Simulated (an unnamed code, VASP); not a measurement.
# Cross-check of TaC between VASP and the unnamed code, part 3 of 3

Wanted: the spread between two codes on one cell, functional and k mesh. The cell is taken from a series of runs on this material, whose earlier steps may have relaxed, scaled, displaced or heated it; both programs get it as it stands.

VASP 6.6.1 and the unnamed code.

So far: The starting structure; the unnamed code: zone-centre phonons, PBEsol, pair 1; VASP: zone-centre phonons, PBEsol, pair 1; Comparison.

### Step 5. VASP: zone-centre phonons, PBEsol, pair 2

Level of this step: PBEsol; plane waves and PAW (C, Ta_pv) (VASP).

Second derivatives magnify differences that forces hide, and they need a tight electronic threshold. The cell compared in this pair holds 22.26 Å³, against 21.49 Å³ for the pair before.

INCAR reads:

```
SYSTEM = TaC
PREC = Accurate
ENCUT = 600
EDIFF = 1E-08
NELM = 120
ISMEAR = 1
SIGMA = 0.2
LREAL = .FALSE.
ALGO = Normal
GGA = PS
NBANDS = 13
LASPH = .TRUE.
LORBIT = 11
LWAVE = .FALSE.
LCHARG = .FALSE.
ISIF = 2
IBRION = 8
GGA_COMPAT = .FALSE.
KPAR = 2
```

POSCAR reads:

```
TaC
1.0
    0.0000000000      2.2419590256      2.2141645918
    2.2419590256      0.0000000000      2.2141645918
    2.2419590256      2.2419590256      0.0000000000
C Ta
1 1
Direct
    0.5000000000      0.5000000000      0.5000000000
    0.0000000000      0.0000000000      0.0000000000
```

KPOINTS reads:

```
Automatic mesh
0
Gamma
16 16 16
0 0 0
```

PAW data sets: C and Ta_pv (PBE family, release 64).

The run is started by

```console
> mpirun -np 2 vasp_std
```

Numbers of over 12 decimals in the logs are rounded to 6 here.

The program printed:

```text
[banner, memory and clock lines left out]
running    2 mpi-ranks, on    1 nodes
[...]
[... a notice as in an earlier step ...]

 LDA part: xc-table for (Slater+PW92), standard interpolation
 POSCAR, INCAR and KPOINTS ok, starting setup
[...]
entering main loop
       N       E                     dE             d eps       ncg     rms          rms(c)
DAV:   1     0.871186801491E+02    0.87119E+02   -0.86776E+03  9074   0.126E+03
DAV:   2    -0.236513705829E+02   -0.11077E+03   -0.10579E+03 10894   0.317E+02
DAV:   3    -0.267456451356E+02   -0.30943E+01   -0.30534E+01 11134   0.469E+01
DAV:   4    -0.267706661051E+02   -0.25021E-01   -0.24993E-01 10037   0.436E+00
[...]
DAV:  13    -0.235169655221E+02    0.44693E-06   -0.27616E-07 11053   0.481E-03    0.324E-03
DAV:  14    -0.235169655087E+02    0.13401E-07   -0.87395E-08 10734   0.229E-03    0.238E-04
DAV:  15    -0.235169655110E+02   -0.22476E-08   -0.18138E-09  4917   0.392E-04
   1 F= -.23516966E+02 E0= -.23517885E+02  d E =0.275902E-02
[...]
RMM:  12    -0.169733650028E+00   -0.31486E-07   -0.11698E-07 34710   0.105E-04    0.186E-06
RMM:  13    -0.169733628556E+00    0.21472E-07   -0.63922E-08 29997   0.632E-05    0.424E-06
RMM:  14    -0.169733634175E+00   -0.56193E-08   -0.41226E-08 23587   0.388E-05    0.466E-06
 first order change of Fermi-energy  -0.18098E-04
 force on displaced ion       2 direction 1 : -11.654   0.000   0.000
 Linear response progress:
  Degree of freedom:   4/  4
       N       E                     dE             d eps       ncg     rms          rms(c)
RMM:   1    -0.141004301393E+00   -0.14100E+00    0.11042E+01  9428   0.268E+01
RMM:   2    -0.170232668822E+00   -0.29228E-01   -0.27948E-02 13998   0.161E+00    0.125E-01
RMM:   3    -0.169189203722E+00    0.10435E-02   -0.18907E-03 16539   0.332E-01    0.612E-02
RMM:   4    -0.168382490741E+00    0.80671E-03   -0.27910E-04 17556   0.131E-01    0.209E-02
[...]
RMM:  14    -0.168115145276E+00   -0.33842E-07   -0.29624E-08 15676   0.405E-05    0.415E-06
RMM:  15    -0.168115181628E+00   -0.36352E-07   -0.12772E-08 16702   0.274E-05    0.234E-06
RMM:  16    -0.168115190872E+00   -0.92435E-08   -0.13143E-08 13532   0.156E-05    0.214E-06
 first order change of Fermi-energy   0.25178E-03
 force on displaced ion       2 direction 3 :   0.000   0.000 -13.802
 Linear response finished
```

Parts of OUTCAR (step 5):

```text
  Total       -1.0835815     -1.0835815      0.1029625      0.0000000      0.0000000     -0.0000000
  in kB      -77.9968222    -77.9968222      7.4112973      0.0000000      0.0000000     -0.0000000
  external PRESSURE =     -49.5274490 kB  Pullay stress =       0.0000000 kB

 POSITION                                       TOTAL-FORCE (eV/Angst)
 -----------------------------------------------------------------------------------
      2.24196      2.24196      2.21416         0.000000      0.000000      0.000000
      0.00000      0.00000      0.00000         0.000000      0.000000      0.000000
 -----------------------------------------------------------------------------------
    total drift:                                0.000000      0.000000      0.000000

[... 1 part as in an earlier step ...]

[... 1 further part left out ...]
```

### Step 6. The unnamed code: zone-centre phonons, PBEsol, pair 2

The same cell, functional, mesh and smearing now go to the unnamed code, which takes its cutoff from its data sets.

The cell is taken from a series of runs on this material, whose earlier steps may have relaxed, scaled, displaced or heated it; both programs get it as it stands.

input.yaml reads:

```yaml
crystal:
  lattice:
    - [0.0, 2.2419590256, 2.2141645918]
    - [2.2419590256, 0.0, 2.2141645918]
    - [2.2419590256, 2.2419590256, 0.0]
  atoms:
    - { symbol: C, position: [0.5, 0.5, 0.5] }
    - { symbol: Ta, position: [0.0, 0.0, 0.0] }
kpoints:
  mp_grid: { grid: [16, 16, 16] }
hamiltonian:
  xc: pbesol
  pseudopotentials: { kind: paw, paw: { folder: soft_1 }, xc_functional: pbe }
scf:
  occupations: { method: methfessel_paxton, width: 0.2 }
output:
  eigenvalues: true
phonons:
  method: dfpt
```

The run is started by

```console
> dft run input.yaml --threads 4 --pin off --max-ram 10240MiB --backend cpu --events-out ev --progress --plain --runs-dir out
```

The program printed:

```text
[...]
Crystal: 2 atoms, lattice volume = 22.258 Å³
Basis set: ecut = 420 eV, 427 PW (Γ), exchange–correlation on 48×48×48 points (8 copies of the dense FFT grid, shifted against one another)
Bands: 13, of which v1, the nominal top of the filled ones, is band 9 counted from 1 (8 counted from 0)
Symmetry: 16 space group operations
k-points: 621 of 4096 (irreducible under 8 space group operations)
[...]
k-point 2: bands = [... 5 lower, 16.6578, 17.1290, 17.2092, 18.9161, 18.9646, 19.9099, 22.3474, 22.5095, ... 4 higher]
  k-point 620: bands = [... 5 lower, 15.0620, 15.1172, 17.8115, 17.8115, 22.2178, 23.6868, 23.6868, 26.4856, ... 4 higher]
[...]
ASR residual: 1.488e-4 → 0.000e0 eV/Å²; symmetrization residual: 4.194e-7 eV/Å²
  ASR residual per site (eV/Å²): 1.49e-4 7.85e-5
  Γ frequencies (cm⁻¹): 0.00 0.00 0.00 529.53 529.53 576.30
[...]
[key lines of the parts left out:]
SCF converged after 8 iterations
Free energy (F): -10055.450731 eV
Fermi energy:    19.595158 eV
```

Wall time 23 s (4 threads of Arm Neoverse V1, shared host); peak memory 0.82 GiB.

### Step 7. Differences

What differs besides the data sets and the points named for the pairs above, as far as they apply: the data sets hold 17 valence electrons in the unnamed code (on its PAW soft_1 files) and 15 in VASP. Total energies have different zeros and are not compared.

Both answers:

| quantity | unnamed code | VASP | difference |
| --- | --- | --- | --- |
| optical mode 1 to 2 (cm⁻¹) | 529.5 | 530.5 | -0.18 % |
| optical mode 3 (cm⁻¹) | 576.3 | 577.3 | -0.17 % |

Modes are paired by rising frequency, not by their patterns, so a pair may set unlike modes beside each other; they are those without the splitting of longitudinal modes.

### Step 8. Summary of results

```json
{
  "r.m.s. difference of the optical zone-centre modes, each program's sorted by frequency (zone-centre phonons, PBEsol, pair 1)": "1.1 cm⁻¹",
  "r.m.s. difference of the optical zone-centre modes, each program's sorted by frequency (zone-centre phonons, PBEsol, pair 2)": "0.96 cm⁻¹"
}
```

What this shows: The r.m.s. difference of the optical zone-centre modes, each program's sorted by frequency is 1.1 cm⁻¹ (zone-centre phonons, PBEsol, pair 1). The data sets hold unlike numbers of valence electrons (17 in the unnamed code and 15 in VASP), so part of the differences may come from the potentials. How closely two codes agree says nothing of how well the functional describes the real material.

[Lines on the potential files, build, host, timing and source positions are cut from VASP's logs without a mark.]

[Logs are printed without paths, hosts, clocks, repeated set-up lines and the standing remarks that a program may print on its own settings, such as how far it seeks lower states.]

[Hosts, paths, dates, database ids (printed as entryN), source tags and the programs' standing remarks are cut or masked in the printed files.]

[VASP runs that did not converge can be left out without a line of their own.]
